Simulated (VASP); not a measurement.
# RbTl3 (Fm-3m) in VASP: single point with PBEsol

Aim: the single point of RbTl3 with PBEsol.

Everything below comes from runs of VASP 6.6.1. Logs are shortened: lines on timing, memory, paths and dates and some standing lists are left out, and cuts for length are marked.

## Step 1: The cell of the first run

Symmetry: Fm-3m, No. 225, cubic system. The conventional cell has a = 8.236 Å, b = 8.236 Å, c = 8.236 Å, α = 90.00°, β = 90.00°, γ = 90.00°. Within 4.7 Å of Rb (site symmetry m-3m) lie 14 Tl at 3.57 to 4.12 Å. Tl (site symmetry -43m) has 4 Rb at 3.57 Å and 10 Tl at 3.57 to 4.12 Å within 4.7 Å. Tl (site symmetry m-3m) has 8 Tl at 3.57 Å and 6 Rb at 4.12 Å within 4.7 Å.

## Step 2: Single point, PBEsol

INCAR reads:

```
PREC     = Accurate       # precision mode
ENCUT    = 520            # plane-wave cutoff, eV
EDIFF    = 1E-7           # SCF threshold, eV
ISMEAR   = -1             # smearing method
SIGMA    = 0.15           # smearing width, eV
LREAL    = F              # projectors in reciprocal space
LASPH    = T              # aspherical terms in the spheres
NELM     = 100            # most SCF steps
ALGO     = Normal         # electronic algorithm
ISIF     = 2              # what is computed and relaxed
LWAVE    = F              # write WAVECAR
LCHARG   = F              # write CHGCAR
GGA      = PS             # functional
NBANDS   = 32             # bands
```

KPOINTS reads:

```
Automatic mesh
0
Gamma
  6 6 6
```

POSCAR reads:

```
RbTl3
1.0
    0.0000000000      4.1179970000      4.1179970000
    4.1179970000      0.0000000000      4.1179970000
    4.1179970000      4.1179970000      0.0000000000
Rb Tl
1 3
Direct
    0.0000000000      0.0000000000      0.0000000000
    0.2500000000      0.2500000000      0.2500000000
    0.7500000000      0.7500000000      0.7500000000
    0.5000000000      0.5000000000      0.5000000000
```

Potentials or basis: VASP PAW PBE potentials, release 64 (Rb_sv, Tl_d).

Launch:

```bash
$ cat potpaw_PBE.64/Rb_sv/POTCAR potpaw_PBE.64/Tl_d/POTCAR > POTCAR
$ mpirun -np 1 vasp_std > vasp.out
```

OUTCAR:

```text
PREC = Accurate
   ENCUT = 520
   EDIFF = 1E-7
   ISMEAR = -1
   LREAL = F
   LASPH = T
   NELM = 100
   ISIF = 2
   GGA = PS

 ion  position               nearest neighbor table
   1  0.000  0.000  0.000-   2 3.57   3 3.57   3 3.57   3 3.57   3 3.57   2 3.57   2 3.57   2 3.57
                             4 4.12   4 4.12   4 4.12   4 4.12   4 4.12   4 4.12
   2  0.250  0.250  0.250-   1 3.57   4 3.57   1 3.57   1 3.57   1 3.57   4 3.57   4 3.57   4 3.57
                             3 4.12   3 4.12   3 4.12   3 4.12   3 4.12   3 4.12
   3  0.750  0.750  0.750-   1 3.57   4 3.57   4 3.57   4 3.57   4 3.57   1 3.57   1 3.57   1 3.57
                             2 4.12   2 4.12   2 4.12   2 4.12   2 4.12   2 4.12
   4  0.500  0.500  0.500-   2 3.57   3 3.57   2 3.57   2 3.57   2 3.57   3 3.57   3 3.57   3 3.57
                             1 4.12   1 4.12   1 4.12   1 4.12   1 4.12   1 4.12

  LATTYP: Found a face centered cubic cell.
 ALAT       =     8.2359940000

  Lattice vectors:

 A1 = (   0.0000000000,   4.1179970000,   4.1179970000)
 A2 = (   4.1179970000,   0.0000000000,   4.1179970000)
 A3 = (   4.1179970000,   4.1179970000,   0.0000000000)

Analysis of symmetry for initial positions (statically):
=====================================================================
 Subroutine PRICEL returns:
 Original cell was already a primitive cell.

 Routine SETGRP: Setting up the symmetry group for a
 face centered cubic supercell.

 Subroutine GETGRP returns: Found 48 space group operations
 (whereof 48 operations were pure point group operations)
 out of a pool of 48 trial point group operations.

The static configuration has the point symmetry O_h .

Analysis of symmetry for dynamics (positions and initial velocities):
=====================================================================
 Subroutine PRICEL returns:
 Original cell was already a primitive cell.

 Routine SETGRP: Setting up the symmetry group for a
 face centered cubic supercell.

 Subroutine GETGRP returns: Found 48 space group operations
 (whereof 48 operations were pure point group operations)
 out of a pool of 48 trial point group operations.

The dynamic configuration has the point symmetry O_h .

 Subroutine INISYM returns: Found 48 space group operations
 (whereof 48 operations are pure point group operations),
 and found     1 'primitive' translations

----------------------------------------------------------------------------------------

                                     Primitive cell

  volume of cell :     139.6652

  direct lattice vectors                    reciprocal lattice vectors
     0.000000000  4.117997000  4.117997000    -0.121418253  0.121418253  0.121418253
     4.117997000  0.000000000  4.117997000     0.121418253 -0.121418253  0.121418253
     4.117997000  4.117997000  0.000000000     0.121418253  0.121418253 -0.121418253

  length of vectors
     5.823727207  5.823727207  5.823727207     0.210302582  0.210302582  0.210302582

  position of ions in fractional coordinates (direct lattice)
     0.000000000  0.000000000  0.000000000
     0.250000000  0.250000000  0.250000000
     0.750000000  0.750000000  0.750000000
     0.500000000  0.500000000  0.500000000

  ion indices of the primitive-cell ions
   primitive index   ion index
                 1           1
                 2           2
                 3           3
                 4           4

----------------------------------------------------------------------------------------

 KPOINTS: Automatic mesh

Automatic generation of k-mesh.
 Grid dimensions read from file:
 generate k-points for:    6    6    6

 Generating k-lattice:

  Cartesian coordinates                     Fractional coordinates (reciprocal lattice)
    -0.020236375  0.020236375  0.020236375     0.166666667  0.000000000  0.000000000
     0.020236375 -0.020236375  0.020236375     0.000000000  0.166666667  0.000000000
     0.020236375  0.020236375 -0.020236375     0.000000000  0.000000000  0.166666667

  Length of vectors
     0.035050430  0.035050430  0.035050430

  Shift w.r.t. Gamma in fractional coordinates (k-lattice)
     0.000000000  0.000000000  0.000000000

 Subroutine IBZKPT returns following result:
 ===========================================

 Found     16 irreducible k-points:

 Following reciprocal coordinates:
            Coordinates               Weight
  0.000000  0.000000  0.000000      1.000000
  0.166667  0.000000  0.000000      8.000000
  0.333333  0.000000  0.000000      8.000000
  0.500000  0.000000  0.000000      4.000000
  0.166667  0.166667  0.000000      6.000000
  0.333333  0.166667  0.000000     24.000000
[... 8 lines left out ...]
 -0.333333  0.333333  0.166667     24.000000
 -0.333333  0.500000  0.166667     12.000000
   k-points           NKPTS =     16   k-points in BZ     NKDIM =     16   number of bands    NBANDS=     32
   number of dos      NEDOS =    301   number of ions     NIONS =      4
   total plane-waves  NPLWV = 110592
   dimension x,y,z NGX =    48 NGY =   48 NGZ =   48
   dimension x,y,z NGXF=    96 NGYF=   96 NGZF=   96
   ions per type =               1   3
   NGX,Y,Z   is equivalent  to a cutoff of  13.70, 13.70, 13.70 a.u.
   NGXF,Y,Z  is equivalent  to a cutoff of  27.40, 27.40, 27.40 a.u.
 SYSTEM =  unknown system
   PREC   = accura    normal or accurate (medium, high low for compatibility)
   ISTART =      0    job   : 0-new  1-cont  2-samecut
   ICHARG =      2    charge: 1-file 2-atom 10-const
   ISPIN  =      1    spin polarized calculation?
   LNONCOLLINEAR =      F non collinear calculations
   LSORBIT =      F    spin-orbit coupling
   LASPH  =      T    aspherical Exc in radial PAW
   ENCUT  =  520.0 eV  38.22 Ry    6.18 a.u.  10.83 10.83 10.83*2*pi/ulx,y,z
   NELM   =    100;   NELMIN=  2; NELMDL= -5     # of ELM steps
   EDIFF  = 0.1E-06   stopping-criterion for ELM
   LREAL  =      F    real-space projection
   EDIFFG = 0.1E-05   stopping-criterion for IOM
   NSW    =      0    number of steps for IOM
   IBRION =     -1    ionic relax: 0-MD 1-quasi-New 2-CG
   NFREE  =      0    steps in history (QN), initial steepest desc. (CG)
   ISIF   =      2    stress and relaxation
   ISYM   =      2    0-nonsym 1-usesym 2-fastsym
   POTIM  = 0.5000    time-step for ionic-motion
   TEBEG  =    0.0;   TEEND  =   0.0 temperature during run
   PSTRESS=    0.0 pullay stress
   NELECT =      48.0000    total number of electrons
   NUPDOWN=      -1.0000    fix difference up-down
   EMIN   =  10.00;   EMAX   =-10.00  energy-range for DOS
   EFERMI =   0.00;   METHOD = LEGACY
   ISMEAR =    -1;   SIGMA  =   0.15  broadening in eV -4-tet -1-fermi 0-gaus
   EFERMI_NEDOS =   21; number of points for ismear=-14 and -15
   IALGO  =     38    algorithm
   IMIX   =      4    mixing-type and parameters
     AMIX     =   0.40;   BMIX     =  1.00
     AMIX_MAG =   1.60;   BMIX_MAG =  1.00
  volume/ion in A,a.u.               =      34.92       235.63
  Fermi-wavevector in a.u.,A,eV,Ry     =   1.146725  2.166996 17.891360  1.314978
  Thomas-Fermi vector in A             =   2.283408
   LORBIT       =      0    0 simple, 1 ext, 2 COOP (PROOUT), +10 PAW based schemes
   GGA     = PS    functional components
   LHFCALC =     F    Hartree Fock is set to
   AEXX    =    0.0000 exact exchange contribution
   IVDW    =     0    specifies the selected vdW correction
   LEPSILON=     F    determine dielectric tensor
   LRPA    =     F    only Hartree local field effects (RPA)
 non-spin polarized calculation
  energy-cutoff  :      520.00
  volume of cell :      139.67
 maximum number of plane-waves:      3812
 NGX is ok and might be reduce to    48
   NGX = 21   NGY = 21   NGZ = 21

 number of electron      48.0000005 magnetization

 Free energy of the ion-electron system (eV)
  ---------------------------------------------------
  ext. energy  EPLUGINS =         0.00000000
  ---------------------------------------------------
  free energy    TOTEN  =        -8.95720763 eV

  energy without entropy =       -8.77965234  energy(sigma->0) =       -8.86842998

 E-fermi :   3.9861     XC(G=0):  -9.1709

 val. band max:        3.9354563242   @ k =  -0.1667   0.1667   0.0000
 cond. band min:       4.0659469655   @ k =  -0.1667   0.1667   0.0000
 fundamental gap:      0.1304906413
 Fermi energy:         3.9861175892

 k-point     1 :       0.0000    0.0000    0.0000
  band No.  band energies     occupation
      1     -23.4803      2.00000
      2      -7.9680      2.00000
      3      -7.9680      2.00000
      4      -7.9680      2.00000
      5      -7.6180      2.00000
      6      -7.6180      2.00000
[... 24 lines left out ...]
     31       8.1938      0.00000
     32       8.1938      0.00000

 k-point     2 :       0.1667    0.0000    0.0000
  band No.  band energies     occupation
      1     -23.4800      2.00000
      2      -7.9631      2.00000
      3      -7.9631      2.00000
      4      -7.9435      2.00000
      5      -7.5965      2.00000
      6      -7.5965      2.00000
[... 24 lines left out ...]
     31       7.8590      0.00000
     32       8.7752      0.00000

 k-point     3 :       0.3333    0.0000    0.0000
  band No.  band energies     occupation
      1     -23.4795      2.00000
      2      -7.9494      2.00000
      3      -7.9494      2.00000
      4      -7.8621      2.00000
      5      -7.5570      2.00000
      6      -7.5567      2.00000
[... 24 lines left out ...]
     31       8.7381      0.00000
     32       9.9148      0.00000

 k-point     4 :       0.5000    0.0000    0.0000
  band No.  band energies     occupation
      1     -23.4793      2.00000
      2      -7.9405      2.00000
      3      -7.9405      2.00000
      4      -7.8132      2.00000
      5      -7.5528      2.00000
      6      -7.5354      2.00000
[... 374 lines left out ...]
     31       9.0979      0.00000
     32       9.8806      0.00000

 k-point    15 :      -0.3333    0.3333    0.1667
  band No.  band energies     occupation
      1     -23.4790      2.00000
      2      -7.9031      2.00000
      3      -7.8812      2.00000
      4      -7.8393      2.00000
      5      -7.5779      2.00000
      6      -7.5751      2.00000
[... 24 lines left out ...]
     31       8.9148      0.00000
     32      10.5003      0.00000

 k-point    16 :      -0.3333    0.5000    0.1667
  band No.  band energies     occupation
      1     -23.4790      2.00000
      2      -7.8706      2.00000
      3      -7.8640      2.00000
      4      -7.8619      2.00000
      5      -7.5851      2.00000
      6      -7.5583      2.00000
[... 24 lines left out ...]
     31       8.9388      0.00000
     32       9.1790      0.00000

------------------------ aborting loop because EDIFF is reached ----------------------------------------

  FORCE on cell =-STRESS in cart. coord.  units (eV):
  Direction    XX          YY          ZZ          XY          YZ          ZX
  --------------------------------------------------------------------------------------
  -------------------------------------------------------------------------------------
  Total       -1.5646794     -1.5646794     -1.5646794      0.0000000      0.0000000      0.0000000
  in kB      -17.9493152    -17.9493152    -17.9493152      0.0000000      0.0000000      0.0000000
  external PRESSURE =     -17.9493152 kB  Pullay stress =       0.0000000 kB

 VOLUME and BASIS-vectors are now :
 -----------------------------------------------------------------------------
  energy-cutoff  :      520.00
  volume of cell :      139.67
      direct lattice vectors                 reciprocal lattice vectors
     0.000000000  4.117997000  4.117997000    -0.121418253  0.121418253  0.121418253
     4.117997000  0.000000000  4.117997000     0.121418253 -0.121418253  0.121418253
     4.117997000  4.117997000  0.000000000     0.121418253  0.121418253 -0.121418253

 POSITION                                       TOTAL-FORCE (eV/Angst)
 -----------------------------------------------------------------------------------
      0.00000      0.00000      0.00000         0.000000      0.000000      0.000000
      2.05900      2.05900      2.05900         0.000000      0.000000     -0.000000
      6.17700      6.17700      6.17700        -0.000000     -0.000000      0.000000
      4.11800      4.11800      4.11800         0.000000      0.000000      0.000000
 -----------------------------------------------------------------------------------
    total drift:                               -0.000000     -0.000000     -0.000000

  FREE ENERGIE OF THE ION-ELECTRON SYSTEM (eV)
  ---------------------------------------------------
  free  energy   TOTEN  =        -8.9572076263 eV

  energy  without entropy=       -8.7796523353  energy(sigma->0) =       -8.86842998
```

Run time: 2 min. Hardware: 1 thread of AMD EPYC 7R43 (Zen 3), shared host; peak memory 0.29 GiB.

What came out:

```
Free energy            : -8.9572 eV
Pressure               : -1.8 GPa
Band gap on the k mesh : zero (bands 24 and 25 overlap by 0.26 eV)
```

Caveat: the PAW data sets were made with another functional, which shifts forces and pressure a little; spin-orbit coupling is left out, which moves the levels of the heavy elements.

The gap in the log of VASP goes by the Fermi energy; the results here count the filled bands.